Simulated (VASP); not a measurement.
## HoBi: structure and properties in VASP

Aim: relax HoBi with r2SCAN + rVV10 + U, compute its properties on that cell and hold them against experiment. The steps: full relaxation (r2SCAN + rVV10 + U), second relaxation, single point with fields (r2SCAN + rVV10 + U), bands along the symmetry lines (r2SCAN + rVV10 + U), density of states (r2SCAN + rVV10 + U), independent-particle dielectric function (r2SCAN + rVV10 + U) and self-consistent run (r2SCAN + rVV10 + U) with a changed input. A warning ahead: between some runs the electronic state changes, as is said there, so values from before and after such a change belong to different solutions. The start is a cell from a database of measured crystal structures.

Calculated with VASP 6.6.1; r2SCAN with rVV10, DFT+U (Ho f 7 eV), spin-polarised from a ferromagnetic start (one magnetic atom a cell); plane waves and PAW (Ho, Bi_d), in the first sound run; inputs show where later runs differ.

The experiments to compare with:

“Low temperature magnetic transitions of single crystal HoBi” (2013, arxiv:1309.1113) quotes from earlier work for HoBi, rock salt (quoted from earlier work): lattice constant a (cubic cell parameter) 0.62291 ± 3e-05 nm [literature value quoted in the introduction; measurement temperature not stated].

**1. Set-up**

Before any relaxation, the start is as follows. The structure is cubic, space group Fm-3m (No. 225). Conventional cell: a = 6.228 Å, b = 6.228 Å, c = 6.228 Å, α = 90.00°, β = 90.00°, γ = 90.00°. Ho has 6 Bi at 3.11 Å nearest. Bi has 6 Ho at 3.11 Å nearest. Farther neighbours are not listed.

Coordinates:

```cif
data_structure
_symmetry_space_group_name_H-M 'Fm-3m'
_symmetry_Int_Tables_number 225
_cell_length_a 6.2280
_cell_length_b 6.2280
_cell_length_c 6.2280
_cell_angle_alpha 90.000
_cell_angle_beta 90.000
_cell_angle_gamma 90.000
_cell_volume 241.57
loop_
_atom_site_label
_atom_site_type_symbol
_atom_site_symmetry_multiplicity
_atom_site_Wyckoff_symbol
_atom_site_fract_x
_atom_site_fract_y
_atom_site_fract_z
_atom_site_occupancy
Ho1 Ho 4 a 0.00000 0.00000 0.00000 1
Bi1 Bi 4 b 0.50000 0.00000 0.00000 1
```

**2. Full relaxation (r2SCAN + rVV10 + U)**

The start need not lie at this functional's minimum. ISIF = 3 frees volume, shape and positions, and EDIFFG sets the threshold on forces and stress at which the search stops. r2SCAN adds the kinetic-energy density, costs more than a GGA and is run with LASPH. LUSE_VDW switches on a nonlocal correlation term for dispersion. A Hubbard U penalises fractional filling of the localised shell, which semilocal functionals favour.

The input, INCAR:

```
SYSTEM = HoBi
PREC = Accurate
ENCUT = 450
EDIFF = 1E-06
NELM = 150
ISMEAR = 1
SIGMA = 0.2
LREAL = .FALSE.
ALGO = Normal
METAGGA = R2SCAN
LUSE_VDW = .TRUE.
IVDW_NL = 2
BPARAM = 11.95
CPARAM = 0.0093
LASPH = .TRUE.
NBANDS = 25
ISPIN = 2
MAGMOM = 4 0
LDAU = .TRUE.
LDAUTYPE = 2
LDAUL = 3 -1
LDAUU = 7 0
LDAUJ = 0 0
LDAUPRINT = 1
LMAXMIX = 6
AMIX = 0.2
BMIX = 1E-04
AMIX_MAG = 0.8
BMIX_MAG = 1E-04
LORBIT = 11
LWAVE = .FALSE.
LCHARG = .FALSE.
KPAR = 2
IBRION = 2
NSW = 60
ISIF = 3
EDIFFG = -0.01
```

The input, POSCAR:

```
HoBi
1.0
    0.0000000000      3.1140000000      3.1140000000
    3.1140000000      0.0000000000      3.1140000000
    3.1140000000      3.1140000000      0.0000000000
Ho Bi
1 1
Direct
    0.0000000000      0.0000000000      0.0000000000
    0.5000000000      0.5000000000      0.5000000000
```

The input, KPOINTS:

```
Automatic mesh
0
Gamma
6 6 6
0 0 0
```

The projector-augmented-wave data sets are Ho and Bi_d (PBE family, release 64).

Launch:

```
mpirun -np 2 vasp_std
```

Output:

```text
[banner, memory and clock lines left out]
running    2 mpi-ranks, on    1 nodes
 distrk:  each k-point on    1 cores,    2 groups
 distr:  one band on    1 cores,    1 groups

 POSCAR found type information on POSCAR HoBi
 POSCAR found :  2 types and       2 ions
|                                                                             |
|               ----> ADVICE to this user running VASP <----                  |
|                                                                             |
|     You have switched on vdW-DFT.                                           |
|     This routine was written and supplied by Jiri Klimes. We recommend      |
|     that you carefully read and cite the following publications:            |
|       J. Klimes, D.R. Bowler, A. Michelides                                 |
|          J. Phys.: Cond Matt. 22 022201 (2010)                              |
|       J. Klimes, D.R. Bowler, A. Michelides                                 |
|          Phys. Rev. B. 83, 195131 (2011)                                    |
|     and references therein.                                                 |
|                                                                             |

|                                                                             |
|               ----> ADVICE to this user running VASP <----                  |
|                                                                             |
|     You enforced a specific xc type in the INCAR file but a different       |
|     [... a line on the potential file left out ...]
|     I HOPE YOU KNOW WHAT YOU ARE DOING!                                     |
|                                                                             |

 LDA part: xc-table for (None), standard interpolation
 POSCAR, INCAR and KPOINTS ok, starting setup
 FFT: planning ... GRIDC
 FFT: planning ... GRID_SOFT
 FFT: planning ... GRID
 WAVECAR not read
 entering main loop
       N       E                     dE             d eps       ncg     rms          rms(c)
Total rVV10 correction in eV:      0.9998087    37.5212043
Total rVV10 correction in eV:      0.9998087    37.5212043
DAV:   1     0.183890452547E+03    0.18389E+03   -0.14748E+04  2232   0.664E+03
DAV:   2    -0.538345844918E+02   -0.23773E+03   -0.22682E+03  2072   0.634E+02
DAV:   3    -0.909013783199E+02   -0.37067E+02   -0.35948E+02  2331   0.171E+02
DAV:   4    -0.944365973859E+02   -0.35352E+01   -0.34736E+01  2918   0.440E+01
DAV:   5    -0.949321465536E+02   -0.49555E+00   -0.48904E+00  2942   0.164E+01    0.518E+01
Total rVV10 correction in eV:      0.9912493    37.5212039
Total rVV10 correction in eV:      0.9912493    37.5212039
DAV:   6    -0.895096443124E+02    0.54225E+01   -0.18427E+01  1731   0.130E+02    0.507E+01
Total rVV10 correction in eV:      1.0019699    37.5212044
Total rVV10 correction in eV:      1.0019699    37.5212044
DAV:   7    -0.888152895959E+02    0.69435E+00   -0.19386E+01  2221   0.661E+01    0.273E+01
Total rVV10 correction in eV:      1.0011630    37.5212042
Total rVV10 correction in eV:      1.0011630    37.5212042
DAV:   8    -0.913580552922E+02   -0.25428E+01   -0.17594E+00  2796   0.345E+01    0.193E+01
Total rVV10 correction in eV:      1.0047197    37.5212040
Total rVV10 correction in eV:      1.0047197    37.5212040
DAV:   9    -0.935246192846E+02   -0.21666E+01   -0.11818E+00  2449   0.576E+01    0.116E+01
Total rVV10 correction in eV:      1.0058331    37.5212041
Total rVV10 correction in eV:      1.0058331    37.5212041
DAV:  10    -0.940041010828E+02   -0.47948E+00   -0.99854E-01  2708   0.195E+01    0.122E+01
Total rVV10 correction in eV:      1.0056788    37.5212041
Total rVV10 correction in eV:      1.0056788    37.5212041
DAV:  11    -0.938589270496E+02    0.14517E+00   -0.29740E-01  3015   0.889E+00    0.167E+01
Total rVV10 correction in eV:      1.0065309    37.5212041
Total rVV10 correction in eV:      1.0065309    37.5212041
DAV:  12    -0.942252318532E+02   -0.36630E+00   -0.10682E-01  2666   0.666E+00    0.190E+01
Total rVV10 correction in eV:      1.0063561    37.5212041
Total rVV10 correction in eV:      1.0063561    37.5212041
DAV:  13    -0.942641613530E+02   -0.38929E-01   -0.93641E-03  2876   0.691E-01    0.169E+01
Total rVV10 correction in eV:      1.0046477    37.5212041
Total rVV10 correction in eV:      1.0046477    37.5212041
DAV:  14    -0.946552054065E+02   -0.39104E+00   -0.18300E-01  2243   0.105E+01    0.158E+01
Total rVV10 correction in eV:      1.0027981    37.5212041
Total rVV10 correction in eV:      1.0027981    37.5212041
DAV:  15    -0.948907845835E+02   -0.23558E+00   -0.59017E-02  2554   0.651E+00    0.189E+01
Total rVV10 correction in eV:      1.0010624    37.5212041
Total rVV10 correction in eV:      1.0010624    37.5212041
DAV:  16    -0.948994198942E+02   -0.86353E-02   -0.41250E-02  2188   0.440E+00    0.181E+01
Total rVV10 correction in eV:      1.0001156    37.5212041
Total rVV10 correction in eV:      1.0001156    37.5212041
DAV:  17    -0.948988521234E+02    0.56777E-03   -0.10698E-02  2957   0.920E-01    0.194E+01
Total rVV10 correction in eV:      1.0000152    37.5212041
Total rVV10 correction in eV:      1.0000152    37.5212041
DAV:  18    -0.948967722647E+02    0.20799E-02   -0.11457E-03  2846   0.517E-01    0.183E+01
Total rVV10 correction in eV:      0.9993002    37.5212041
Total rVV10 correction in eV:      0.9993002    37.5212041
DAV:  19    -0.949030658279E+02   -0.62936E-02   -0.63797E-03  2400   0.171E+00    0.138E+01
Total rVV10 correction in eV:      0.9992284    37.5212041
Total rVV10 correction in eV:      0.9992284    37.5212041
DAV:  20    -0.949012624744E+02    0.18034E-02   -0.86886E-04  2810   0.538E-01    0.138E+01
Total rVV10 correction in eV:      0.9992001    37.5212041
Total rVV10 correction in eV:      0.9992001    37.5212041
DAV:  21    -0.949009858986E+02    0.27658E-03   -0.18302E-04  2792   0.196E-01    0.132E+01
Total rVV10 correction in eV:      0.9988421    37.5212041
Total rVV10 correction in eV:      0.9988421    37.5212041
DAV:  22    -0.949030784887E+02   -0.20926E-02   -0.58089E-04  2326   0.392E-01    0.756E+00
Total rVV10 correction in eV:      0.9989653    37.5212041
Total rVV10 correction in eV:      0.9989653    37.5212041
DAV:  23    -0.949059663664E+02   -0.28879E-02   -0.70250E-04  2534   0.642E-01    0.464E+00
Total rVV10 correction in eV:      0.9989641    37.5212041
Total rVV10 correction in eV:      0.9989641    37.5212041
DAV:  24    -0.949069451730E+02   -0.97881E-03   -0.11639E-03  2525   0.651E-01    0.245E+00
Total rVV10 correction in eV:      0.9986214    37.5212041
Total rVV10 correction in eV:      0.9986214    37.5212041
[...]
DAV:  19    -0.949104456779E+02   -0.21745E-03   -0.15567E-04  3064   0.155E-01    0.514E+00
Total rVV10 correction in eV:      1.0054116    37.5212035
Total rVV10 correction in eV:      1.0054116    37.5212035
DAV:  20    -0.949069755568E+02    0.34701E-02   -0.18042E-02  2346   0.321E+00    0.337E+00
Total rVV10 correction in eV:      1.0051327    37.5212035
Total rVV10 correction in eV:      1.0051327    37.5212035
DAV:  21    -0.949074046511E+02   -0.42909E-03   -0.38277E-03  2948   0.556E-01    0.173E+00
Total rVV10 correction in eV:      1.0052342    37.5212035
Total rVV10 correction in eV:      1.0052342    37.5212035
DAV:  22    -0.949074811151E+02   -0.76464E-04   -0.37383E-04  2847   0.315E-01    0.165E+00
Total rVV10 correction in eV:      1.0053723    37.5212035
Total rVV10 correction in eV:      1.0053723    37.5212035
DAV:  23    -0.949076520864E+02   -0.17097E-03   -0.12120E-04  2773   0.217E-01    0.161E+00
Total rVV10 correction in eV:      1.0054156    37.5212035
Total rVV10 correction in eV:      1.0054156    37.5212035
DAV:  24    -0.949077412434E+02   -0.89157E-04   -0.24479E-05  2706   0.512E-02    0.156E+00
Total rVV10 correction in eV:      1.0054012    37.5212035
Total rVV10 correction in eV:      1.0054012    37.5212035
DAV:  25    -0.949077264565E+02    0.14787E-04   -0.21665E-06  1648   0.152E-02    0.156E+00
Total rVV10 correction in eV:      1.0055995    37.5212035
Total rVV10 correction in eV:      1.0055995    37.5212035
DAV:  26    -0.949079652042E+02   -0.23875E-03   -0.77953E-05  2764   0.148E-01    0.150E+00
Total rVV10 correction in eV:      1.0058105    37.5212035
Total rVV10 correction in eV:      1.0058105    37.5212035
DAV:  27    -0.949083389358E+02   -0.37373E-03   -0.11295E-04  2748   0.128E-01    0.156E+00
Total rVV10 correction in eV:      1.0058990    37.5212035
Total rVV10 correction in eV:      1.0058990    37.5212035
DAV:  28    -0.949084416603E+02   -0.10272E-03   -0.37900E-05  2965   0.712E-02    0.139E+00
Total rVV10 correction in eV:      1.0059083    37.5212035
Total rVV10 correction in eV:      1.0059083    37.5212035
DAV:  29    -0.949084976450E+02   -0.55985E-04   -0.24479E-05  2417   0.104E-01    0.129E+00
Total rVV10 correction in eV:      1.0060127    37.5212035
Total rVV10 correction in eV:      1.0060127    37.5212035
DAV:  30    -0.949085838236E+02   -0.86179E-04   -0.25627E-05  2580   0.595E-02    0.127E+00
Total rVV10 correction in eV:      1.0060817    37.5212035
Total rVV10 correction in eV:      1.0060817    37.5212035
DAV:  31    -0.949086223679E+02   -0.38544E-04   -0.15229E-05  2788   0.584E-02    0.108E+00
Total rVV10 correction in eV:      1.0061082    37.5212035
Total rVV10 correction in eV:      1.0061082    37.5212035
DAV:  32    -0.949086566364E+02   -0.34269E-04   -0.42305E-06  2021   0.239E-02    0.867E-01
Total rVV10 correction in eV:      1.0061387    37.5212035
Total rVV10 correction in eV:      1.0061387    37.5212035
DAV:  33    -0.949086759556E+02   -0.19319E-04   -0.54731E-06  2379   0.294E-02    0.603E-01
Total rVV10 correction in eV:      1.0061337    37.5212035
Total rVV10 correction in eV:      1.0061337    37.5212035
DAV:  34    -0.949086770961E+02   -0.11406E-05   -0.21178E-06  1445   0.106E-02    0.499E-01
Total rVV10 correction in eV:      1.0061316    37.5212035
Total rVV10 correction in eV:      1.0061316    37.5212035
DAV:  35    -0.949086797050E+02   -0.26088E-05   -0.25566E-07   836   0.108E-02    0.435E-01
Total rVV10 correction in eV:      1.0061354    37.5212035
Total rVV10 correction in eV:      1.0061354    37.5212035
DAV:  36    -0.949086867650E+02   -0.70601E-05   -0.50908E-07  1101   0.152E-02    0.312E-01
Total rVV10 correction in eV:      1.0061516    37.5212035
Total rVV10 correction in eV:      1.0061516    37.5212035
DAV:  37    -0.949086951668E+02   -0.84017E-05   -0.31009E-06  1795   0.182E-02    0.138E-01
Total rVV10 correction in eV:      1.0061602    37.5212035
Total rVV10 correction in eV:      1.0061602    37.5212035
DAV:  38    -0.949086977483E+02   -0.25815E-05   -0.15366E-06  1238   0.123E-02    0.639E-02
Total rVV10 correction in eV:      1.0061577    37.5212035
Total rVV10 correction in eV:      1.0061577    37.5212035
DAV:  39    -0.949086985470E+02   -0.79876E-06   -0.53584E-07   853   0.119E-02
Total rVV10 correction in eV:      1.0061727    37.5212035
Total rVV10 correction in eV:      1.0061727    37.5212035
Total rVV10 correction in eV:      1.0061571    37.5212035
Total rVV10 correction in eV:      1.0061571    37.5212035
   2 F= -.94908699E+02 E0= -.94909078E+02  d E =-.105855E-02  mag=     4.0383
 trial-energy change:   -0.001059  1 .order   -0.001178   -0.007716    0.005360
 step:   0.5767(harm=  0.5901)  dis= 0.00000  next Energy=   -94.909842 (dE=-0.220E-02)
 bond charge predicted
       N       E                     dE             d eps       ncg     rms          rms(c)
Total rVV10 correction in eV:      1.0066094    37.5212035
Total rVV10 correction in eV:      1.0066094    37.5212035
DAV:   1    -0.949772828094E+02   -0.68585E-01   -0.99623E-01  2176   0.166E+01    0.132E+01
Total rVV10 correction in eV:      1.0049982    37.5212037
Total rVV10 correction in eV:      1.0049982    37.5212037
DAV:   2    -0.949372539419E+02    0.40029E-01   -0.10590E-01  2546   0.577E+00    0.678E+00
Total rVV10 correction in eV:      1.0037660    37.5212037
Total rVV10 correction in eV:      1.0037660    37.5212037
DAV:   3    -0.949153748344E+02    0.21879E-01   -0.41662E-02  2435   0.417E+00    0.325E+00
Total rVV10 correction in eV:      1.0033625    37.5212037
Total rVV10 correction in eV:      1.0033625    37.5212037
DAV:   4    -0.949112474462E+02    0.41274E-02   -0.15472E-02  3104   0.136E+00    0.336E+00
Total rVV10 correction in eV:      1.0035114    37.5212037
Total rVV10 correction in eV:      1.0035114    37.5212037
DAV:   5    -0.949122090909E+02   -0.96164E-03   -0.14125E-03  2461   0.643E-01    0.121E+00
Total rVV10 correction in eV:      1.0031925    37.5212037
Total rVV10 correction in eV:      1.0031925    37.5212037
DAV:   6    -0.949102620073E+02    0.19471E-02   -0.27314E-03  2857   0.859E-01    0.196E+00
Total rVV10 correction in eV:      1.0030281    37.5212037
Total rVV10 correction in eV:      1.0030281    37.5212037
DAV:   7    -0.949098318735E+02    0.43013E-03   -0.20187E-03  3130   0.322E-01    0.122E+00
Total rVV10 correction in eV:      1.0029630    37.5212037
Total rVV10 correction in eV:      1.0029630    37.5212037
DAV:   8    -0.949098898617E+02   -0.57988E-04   -0.95734E-04  3059   0.420E-01    0.113E+00
Total rVV10 correction in eV:      1.0029178    37.5212037
Total rVV10 correction in eV:      1.0029178    37.5212037
DAV:   9    -0.949098604685E+02    0.29393E-04   -0.19655E-04  2441   0.281E-01    0.110E-01
Total rVV10 correction in eV:      1.0029123    37.5212037
Total rVV10 correction in eV:      1.0029123    37.5212037
DAV:  10    -0.949098716522E+02   -0.11184E-04   -0.23737E-05  2856   0.263E-02    0.939E-02
Total rVV10 correction in eV:      1.0028792    37.5212037
Total rVV10 correction in eV:      1.0028792    37.5212037
DAV:  11    -0.949098880024E+02   -0.16350E-04   -0.14585E-05  2979   0.199E-02    0.524E-02
Total rVV10 correction in eV:      1.0028703    37.5212037
Total rVV10 correction in eV:      1.0028703    37.5212037
DAV:  12    -0.949098894491E+02   -0.14468E-05   -0.12074E-06  1503   0.906E-03    0.554E-02
Total rVV10 correction in eV:      1.0028677    37.5212037
Total rVV10 correction in eV:      1.0028677    37.5212037
DAV:  13    -0.949098891639E+02    0.28525E-06   -0.33696E-07  1016   0.996E-03
Total rVV10 correction in eV:      1.0028624    37.5212037
Total rVV10 correction in eV:      1.0028624    37.5212037
Total rVV10 correction in eV:      1.0028667    37.5212037
Total rVV10 correction in eV:      1.0028667    37.5212037
   3 F= -.94909889E+02 E0= -.94910031E+02  d E =-.224917E-02  mag=     4.0393
 curvature:  -0.29 expect dE=-0.596E-07 dE for cont linesearch -0.596E-07
 trial: gam= 0.00000 g(F)=  0.301E-58 g(S)=  0.202E-06 ort =-0.395E-04 (trialstep = 0.915E+00)
 search vector abs. value=  0.202E-06
 reached required accuracy - stopping structural energy minimisation
```

Run time: 7.2 min. Hardware: 2 MPI ranks of AMD EPYC 9R45, shared host; peak memory 0.63 GiB.

The logs omit lines about the potential files and the build; timing stands in the text.

(Continued in part 2 of 10.)

[Lines on the potential files, build, host, timing and source positions are cut from VASP's logs without a mark.]

[Logs are printed without paths, hosts, clocks, repeated set-up lines and the standing remarks that a program may print on its own settings, such as how far it seeks lower states.]

[Hosts, paths, dates, database ids (printed as entryN), source tags and the programs' standing remarks are cut or masked in the printed files.]

[A measured line is paired with the nearest computed mode of its activity, which favours agreement.]

[In band tables of VASP the shares of atoms and orbitals are scaled to a sum of 1 inside the atoms' spheres.]
